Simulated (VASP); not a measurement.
# Which magnetic order does NiS take?, part 3 of 4

Wanted: the lowest of several collinear orders of NiS. The start is a cell from a database of measured crystal structures.

VASP 6.6.1, plane waves and PAW; the level of theory is named at each step.

Still holding for the runs below: The magnetic state follows from one typed start and may not be the lowest.

So far, largest spin moment in the PAW sphere (μB): step 2 (magnetic order, 4 atoms, start order ferro, PBE, DFT+U, from parallel moments) 1.63; step 3 (magnetic order, 8 atoms, start order antiferro q=(0,1/2,0)) 1.49.

The database entry behind the starting cell differs from later determinations by our own check (about 0.4 % short), so it need not match the best structure at ambient conditions.

### Step 4. Magnetic order, 8 atoms, start order antiferro q=(0,1/2,1/2)

Level of this step: PBE, DFT+U (Ni d 6 eV), spin-polarised, from moments of both signs; plane waves and PAW (Ni, S) (VASP).

File INCAR:

```
SYSTEM = NiS
PREC = Accurate
ENCUT = 350
EDIFF = 1E-06
NELM = 150
ISMEAR = -1
SIGMA = 0.05
LREAL = .FALSE.
ALGO = Normal
GGA = PE
NBANDS = 46
ISPIN = 2
MAGMOM = 2 -2 2 -2 0 0 0 0
LDAU = .TRUE.
LDAUTYPE = 2
LDAUL = 2 -1
LDAUU = 6 0
LDAUJ = 0 0
LDAUPRINT = 1
LASPH = .TRUE.
LMAXMIX = 4
LORBIT = 11
LWAVE = .FALSE.
LCHARG = .FALSE.
KPAR = 4
AMIX = 0.2
BMIX = 1E-04
AMIX_MAG = 0.8
BMIX_MAG = 1E-04
```

File POSCAR:

```
NiS
1.0
    3.4250000000      0.0000000000      0.0000000000
   -3.4250000000      5.9322740160      0.0000000000
   -1.7125000000      2.9661370080      5.3400000000
Ni S
4 4
Direct
    0.0000000000      0.0000000000      0.0000000000
    0.0000000000      0.5000000000      0.0000000000
    0.0000000000      0.7500000000      0.5000000000
    0.0000000000      0.2500000000      0.5000000000
    0.3333333333      0.2083333333      0.2500000000
    0.3333333333      0.7083333333      0.2500000000
    0.6666666667      0.7916666666      0.7500000000
    0.6666666667      0.2916666666      0.7500000000
```

File KPOINTS:

```
Automatic mesh
0
Gamma
12 6 12
0 0 0
```

Potentials, in the order of the species: Ni and S (PBE family, release 64).

The run is started by

```sh
mpirun -np 4 vasp_std
```

What it wrote:

```text
[... set-up lines as in an earlier step ...]
 entering main loop
       N       E                     dE             d eps       ncg     rms          rms(c)
DAV:   1     0.460716441046E+03    0.46072E+03   -0.21486E+04 28400   0.122E+03
DAV:   2     0.297878192090E+02   -0.43093E+03   -0.40461E+03 28638   0.314E+02
DAV:   3    -0.245962533644E+02   -0.54384E+02   -0.51437E+02 31260   0.126E+02
DAV:   4    -0.268848606798E+02   -0.22886E+01   -0.22630E+01 34824   0.259E+01
[...]
DAV:  21    -0.297296039486E+02   -0.25423E-05   -0.25252E-06 24894   0.181E-02    0.909E-03
DAV:  22    -0.297296051811E+02   -0.12324E-05   -0.15982E-06 21130   0.171E-02    0.426E-03
DAV:  23    -0.297296054711E+02   -0.29002E-06   -0.19113E-06 24424   0.132E-02
   1 F= -.29729605E+02 E0= -.29729604E+02  d E =-.222126E-05  mag=    -0.0000
```

Run time: 5.1 min. Hardware: 4 MPI ranks of Intel Xeon Platinum 8259CL at 2.50GHz (Skylake/Cascade Lake), shared host; peak memory 2.5 GiB.

From OUTCAR (step 4):

```text
  Total        6.4633340      6.2760136      7.9130039      0.0000000      0.0000000      0.0000000
  in kB       95.4430144     92.6768831    116.8500567      0.0000000      0.0000000      0.0000000
  external PRESSURE =     101.6566514 kB  Pullay stress =       0.0000000 kB

 POSITION                                       TOTAL-FORCE (eV/Angst)
 -----------------------------------------------------------------------------------
      0.00000      0.00000      0.00000         0.000000      0.319945     -0.096415
     -1.71250      2.96614      0.00000         0.000000      0.319945     -0.096415
     -3.42500      5.93227      2.67000        -0.000000      0.319945      0.096415
     -1.71250      2.96614      2.67000         0.000000      0.319945      0.096415
     -0.00000      1.97742      1.33500        -0.000000     -0.332256      0.000000
     -1.71250      4.94356      1.33500        -0.000000     -0.332256      0.000000
     -1.71250      6.92099      4.00500        -0.000000     -0.307635      0.000000
      0.00000      3.95485      4.00500        -0.000000     -0.307635      0.000000
 -----------------------------------------------------------------------------------
    total drift:                                0.000001      0.000323     -0.000001

  FREE ENERGIE OF THE ION-ELECTRON SYSTEM (eV)
  ---------------------------------------------------
  free  energy   TOTEN  =       -29.7296054711 eV

  energy  without entropy=      -29.7296032498  energy(sigma->0) =      -29.72960436

 magnetization (x)
# of ion       s       p       d       tot
------------------------------------------
    1        0.006   0.004   1.493   1.503
    2       -0.006  -0.004  -1.493  -1.503
    3        0.006   0.004   1.493   1.503
    4       -0.006  -0.004  -1.493  -1.503
    5       -0.011  -0.061   0.000  -0.072
    6        0.011   0.061   0.000   0.072
    7        0.000   0.000   0.000   0.000
    8        0.000   0.000   0.000   0.000
--------------------------------------------------
tot          0.000   0.000  -0.000  -0.000

[... 3 further parts left out ...]
[key lines of the parts left out:]
E-fermi :   8.6301
```

Spin moment in the PAW sphere by atom:

| atom | spin moment in the PAW sphere (μB) |
| --- | --- |
| Ni1 | 1.50 |
| Ni2 | -1.50 |
| Ni3 | 1.50 |
| Ni4 | -1.50 |
| S5 | -0.07 |
| S6 | 0.07 |
| S7 | 0.00 |
| S8 | 0.00 |

The largest moment at the end is 1.50 μB, and the moments of the cell sum to 0.00 μB.

### Step 5. Magnetic order, 4 atoms, start order antiferro

System of this step: NiS. The structure is hexagonal, space group P6_3/mmc (No. 194). The conventional cell has a = 3.425 Å, b = 3.425 Å, c = 5.340 Å, α = 90.00°, β = 90.00°, γ = 120.00°. Nearest to Ni lie 6 S at 2.39 Å and 2 Ni at 2.67 Å. Nearest to S lie 6 Ni at 2.39 Å. Farther neighbours and most contacts between anions are not listed.

Edit INCAR of step 4 so:

```diff
@@ -10,5 +10,5 @@
 GGA = PE
-NBANDS = 46
+NBANDS = 25
 ISPIN = 2
-MAGMOM = 2 -2 2 -2 0 0 0 0
+MAGMOM = 2 -2 0 0
 LDAU = .TRUE.
```

File POSCAR:

```
NiS
1.0
    3.4250000000      0.0000000000      0.0000000000
   -1.7125000000      2.9661370080      0.0000000000
    0.0000000000      0.0000000000      5.3400000000
Ni S
2 2
Direct
    0.0000000000      0.0000000000      0.0000000000
    0.0000000000      0.0000000000      0.5000000000
    0.3333333333      0.6666666667      0.2500000000
    0.6666666667      0.3333333333      0.7500000000
```

File KPOINTS:

```
Automatic mesh
0
Gamma
10 10 6
0 0 0
```

The run is started by

```sh
mpirun -np 4 vasp_std
```

What it wrote:

```text
[... set-up lines as in an earlier step ...]
 entering main loop
       N       E                     dE             d eps       ncg     rms          rms(c)
DAV:   1     0.184455000908E+03    0.18446E+03   -0.11074E+04  5680   0.110E+03
DAV:   2     0.239475193802E+01   -0.18206E+03   -0.16918E+03  5961   0.261E+02
DAV:   3    -0.131495842927E+02   -0.15544E+02   -0.15070E+02  6724   0.900E+01
DAV:   4    -0.135083695630E+02   -0.35879E+00   -0.35794E+00  6792   0.137E+01
[...]
DAV:  18    -0.150683594154E+02   -0.47582E-05   -0.28711E-06  6335   0.417E-02    0.601E-03
DAV:  19    -0.150683611747E+02   -0.17593E-05   -0.28260E-06  4366   0.251E-02    0.414E-03
DAV:  20    -0.150683618327E+02   -0.65802E-06   -0.84347E-07  3241   0.135E-02
   1 F= -.15068362E+02 E0= -.15068362E+02  d E =-.789634E-07  mag=     0.0000
```

The job ended after 28 s (4 MPI ranks; peak memory 0.78 GiB).

From OUTCAR (step 5):

```text
  Total        2.6404659      2.6404659      3.2751345      0.0000000     -0.0000000      0.0000000
  in kB       77.9826702     77.9826702     96.7267703      0.0000000     -0.0000000      0.0000000
  external PRESSURE =      84.2307036 kB  Pullay stress =       0.0000000 kB

 POSITION                                       TOTAL-FORCE (eV/Angst)
 -----------------------------------------------------------------------------------
      0.00000      0.00000      0.00000         0.000000      0.000000      0.000000
      0.00000      0.00000      2.67000         0.000000      0.000000      0.000000
     -0.00000      1.97742      1.33500        -0.000000      0.000000     -0.000000
      1.71250      0.98871      4.00500         0.000000     -0.000000      0.000000
 -----------------------------------------------------------------------------------
    total drift:                               -0.000000      0.000000      0.000000

  FREE ENERGIE OF THE ION-ELECTRON SYSTEM (eV)
  ---------------------------------------------------
  free  energy   TOTEN  =       -15.0683618327 eV

  energy  without entropy=      -15.0683617538  energy(sigma->0) =      -15.06836179

 magnetization (x)
# of ion       s       p       d       tot
------------------------------------------
    1       -0.005  -0.015   1.439   1.420
    2        0.005   0.015  -1.439  -1.420
    3        0.000   0.000   0.000   0.000
    4        0.000   0.000   0.000   0.000
--------------------------------------------------
tot          0.000   0.000  -0.000  -0.000

[... 2 parts as in an earlier step ...]

[... 1 further part left out ...]
[key lines of the parts left out:]
E-fermi :   8.7316
```

The largest moment at the end is 1.42 μB, and the moments of the cell sum to 0.00 μB.

### Step 6. Magnetic order, 8 atoms, start order antiferro q=(0,0,1/2)

System of this step: NiS. Symmetry: P6_3/mmc, No. 194, hexagonal system. The conventional cell has a = 3.425 Å, b = 3.425 Å, c = 5.340 Å, α = 90.00°, β = 90.00°, γ = 120.00°. Ni has 6 S at 2.39 Å and 2 Ni at 2.67 Å nearest. Nearest to S lie 6 Ni at 2.39 Å. Farther neighbours and most contacts between anions are not listed.

Edit INCAR of step 5 so:

```diff
@@ -10,5 +10,5 @@
 GGA = PE
-NBANDS = 25
+NBANDS = 46
 ISPIN = 2
-MAGMOM = 2 -2 0 0
+MAGMOM = 2 -2 2 -2 0 0 0 0
 LDAU = .TRUE.
```

File POSCAR:

```
NiS
1.0
    3.4250000000      0.0000000000      0.0000000000
   -1.7125000000      2.9661370080      0.0000000000
    0.0000000000      0.0000000000     10.6800000000
Ni S
4 4
Direct
    0.0000000000      0.0000000000      0.0000000000
    0.0000000000      0.0000000000      0.5000000000
    0.0000000000      0.0000000000      0.2500000000
    0.0000000000      0.0000000000      0.7500000000
    0.3333333333      0.6666666667      0.1250000000
    0.3333333333      0.6666666667      0.6250000000
    0.6666666667      0.3333333333      0.3750000000
    0.6666666667      0.3333333333      0.8750000000
```

File KPOINTS:

```
Automatic mesh
0
Gamma
10 10 3
0 0 0
```

The run is started by

```sh
mpirun -np 4 vasp_std
```

What it wrote:

```text
[... set-up lines as in an earlier step ...]
 entering main loop
       N       E                     dE             d eps       ncg     rms          rms(c)
DAV:   1     0.460362492609E+03    0.46036E+03   -0.21503E+04  5152   0.122E+03
DAV:   2     0.299061988082E+02   -0.43046E+03   -0.40453E+03  5224   0.314E+02
DAV:   3    -0.246456178972E+02   -0.54552E+02   -0.51567E+02  5668   0.126E+02
DAV:   4    -0.269666470079E+02   -0.23210E+01   -0.22930E+01  6316   0.260E+01
[...]
DAV:  18    -0.298066302034E+02   -0.18753E-04   -0.45956E-05  7158   0.115E-01    0.222E-02
DAV:  19    -0.298066373700E+02   -0.71667E-05   -0.28493E-05  6258   0.506E-02    0.129E-02
DAV:  20    -0.298066379715E+02   -0.60145E-06   -0.56270E-06  5652   0.245E-02
   1 F= -.29806638E+02 E0= -.29806636E+02  d E =-.476962E-05  mag=     0.0000
```

It took 58 s on 4 MPI ranks; peak memory 1.1 GiB.

OUTCAR, selected parts (step 6):

```text
  Total        6.3309744      6.3309744      7.7512543      0.0000000      0.0000000      0.0000000
  in kB       93.4884804     93.4884804    114.4615267      0.0000000      0.0000000      0.0000000
  external PRESSURE =     100.4794958 kB  Pullay stress =       0.0000000 kB

 POSITION                                       TOTAL-FORCE (eV/Angst)
 -----------------------------------------------------------------------------------
      0.00000      0.00000      0.00000        -0.000000      0.000000      0.015902
      0.00000      0.00000      5.34000        -0.000000      0.000000      0.015902
      0.00000      0.00000      2.67000        -0.000000      0.000000     -0.015902
      0.00000      0.00000      8.01000        -0.000000      0.000000     -0.015902
     -0.00000      1.97742      1.33500         0.000000      0.000000      0.000000
     -0.00000      1.97742      6.67500         0.000000      0.000000      0.000000
      1.71250      0.98871      4.00500         0.000000      0.000000      0.000000
      1.71250      0.98871      9.34500         0.000000      0.000000      0.000000
 -----------------------------------------------------------------------------------
    total drift:                               -0.000000      0.000000      0.000000

  FREE ENERGIE OF THE ION-ELECTRON SYSTEM (eV)
  ---------------------------------------------------
  free  energy   TOTEN  =       -29.8066379715 eV

  energy  without entropy=      -29.8066332018  energy(sigma->0) =      -29.80663559

 magnetization (x)
# of ion       s       p       d       tot
------------------------------------------
    1        0.003   0.002   1.490   1.495
    2       -0.003  -0.002  -1.490  -1.495
    3        0.003   0.002   1.490   1.495
    4       -0.003  -0.002  -1.490  -1.495
    5        0.029   0.171   0.000   0.199
    6       -0.029  -0.171   0.000  -0.199
    7        0.000   0.000   0.000   0.000
    8        0.000   0.000   0.000   0.000
--------------------------------------------------
tot          0.000   0.000   0.000   0.000

[... 3 further parts left out ...]
[key lines of the parts left out:]
E-fermi :   8.5873
```

Spin moment in the PAW sphere by atom:

```csv
atom,spin moment in the PAW sphere (μB)
Ni1,1.50
Ni2,-1.50
Ni3,1.50
Ni4,-1.50
S5,0.20
S6,-0.20
S7,0.00
S8,0.00
```

The largest moment at the end is 1.50 μB, and the moments of the cell sum to 0.00 μB.

### Step 7. Magnetic order, 8 atoms, start order antiferro q=(0,1/2,0) (run 2)

Edit INCAR of step 6 so:

```diff
@@ -12,3 +12,3 @@
 ISPIN = 2
-MAGMOM = 2 -2 2 -2 0 0 0 0
+MAGMOM = 2 -2 -2 2 0 0 0 0
 LDAU = .TRUE.
```

File POSCAR:

```
NiS
1.0
    3.4250000000      0.0000000000      0.0000000000
   -3.4250000000      5.9322740160      0.0000000000
    0.0000000000      0.0000000000      5.3400000000
Ni S
4 4
Direct
    0.0000000000      0.0000000000      0.0000000000
    0.0000000000      0.5000000000      0.0000000000
    0.0000000000      0.0000000000      0.5000000000
    0.0000000000      0.5000000000      0.5000000000
    0.3333333333      0.3333333334      0.2500000000
    0.3333333333      0.8333333333      0.2500000000
    0.6666666667      0.1666666666      0.7500000000
    0.6666666667      0.6666666666      0.7500000000
```

File KPOINTS:

```
Automatic mesh
0
Gamma
10 5 6
0 0 0
```

The run is started by

```sh
mpirun -np 4 vasp_std
```

What it wrote:

```text
[... set-up lines as in an earlier step ...]
 entering main loop
       N       E                     dE             d eps       ncg     rms          rms(c)
DAV:   1     0.460206694376E+03    0.46021E+03   -0.21439E+04 13272   0.122E+03
DAV:   2     0.297362342867E+02   -0.43047E+03   -0.40456E+03 13380   0.314E+02
DAV:   3    -0.245702910700E+02   -0.54307E+02   -0.51340E+02 14620   0.126E+02
DAV:   4    -0.268555932736E+02   -0.22853E+01   -0.22594E+01 16300   0.257E+01
[...]
DAV:  27    -0.297549800027E+02   -0.24828E-05   -0.52191E-06 16000   0.415E-02    0.396E-03
DAV:  28    -0.297549813101E+02   -0.13073E-05   -0.39776E-06 11934   0.138E-02    0.289E-03
DAV:  29    -0.297549815221E+02   -0.21207E-06   -0.19662E-07  7394   0.832E-03
   1 F= -.29754982E+02 E0= -.29754981E+02  d E =-.104997E-05  mag=    -0.0000
```

Run time: 3 min. Hardware: 4 MPI ranks; peak memory 1.6 GiB; 12 min of CPU time.

OUTCAR, selected parts (step 7):

```text
  Total        6.2998352      6.1529201      7.9989861      0.0000000      0.0000000      0.0000000
  in kB       93.0286533     90.8591814    118.1197423      0.0000000      0.0000000      0.0000000
  external PRESSURE =     100.6691923 kB  Pullay stress =       0.0000000 kB

 POSITION                                       TOTAL-FORCE (eV/Angst)
 -----------------------------------------------------------------------------------
      0.00000      0.00000      0.00000        -0.000000     -0.000000      0.000000
     -1.71250      2.96614      0.00000         0.000000     -0.000000      0.000000
      0.00000      0.00000      2.67000         0.000000     -0.000000      0.000000
     -1.71250      2.96614      2.67000        -0.000000     -0.000000      0.000000
     -0.00000      1.97742      1.33500        -0.000000      0.137509     -0.000000
     -1.71250      4.94356      1.33500        -0.000000      0.137509     -0.000000
      1.71250      0.98871      4.00500         0.000000     -0.137509      0.000000
      0.00000      3.95485      4.00500         0.000000     -0.137509      0.000000
 -----------------------------------------------------------------------------------
    total drift:                               -0.000000      0.000000      0.000000

  FREE ENERGIE OF THE ION-ELECTRON SYSTEM (eV)
  ---------------------------------------------------
  free  energy   TOTEN  =       -29.7549815221 eV

  energy  without entropy=      -29.7549804722  energy(sigma->0) =      -29.75498100

 magnetization (x)
# of ion       s       p       d       tot
------------------------------------------
    1        0.008   0.004   1.505   1.516
    2       -0.008  -0.004  -1.505  -1.516
    3       -0.008  -0.004  -1.505  -1.516
    4        0.008   0.004   1.505   1.516
    5        0.000   0.000   0.000   0.000
    6        0.000   0.000   0.000   0.000
    7        0.000   0.000   0.000   0.000
    8        0.000   0.000   0.000   0.000
--------------------------------------------------
tot          0.000   0.000  -0.000  -0.000

[... 2 parts as in an earlier step ...]

[... 1 further part left out ...]
[key lines of the parts left out:]
E-fermi :   8.5987
```

The largest moment at the end is 1.52 μB, and the moments of the cell sum to 0.00 μB.

[end of part 3 of 4]

[Lines on the potential files, build, host, timing and source positions are cut from VASP's logs without a mark.]

[Logs are printed without paths, hosts, clocks, repeated set-up lines and the standing remarks that a program may print on its own settings, such as how far it seeks lower states.]

[Hosts, paths, dates, database ids (printed as entryN), source tags and the programs' standing remarks are cut or masked in the printed files.]

[Runs that stopped without an error message from VASP are left out.]

[In band tables of VASP the shares of atoms and orbitals are scaled to a sum of 1 inside the atoms' spheres.]
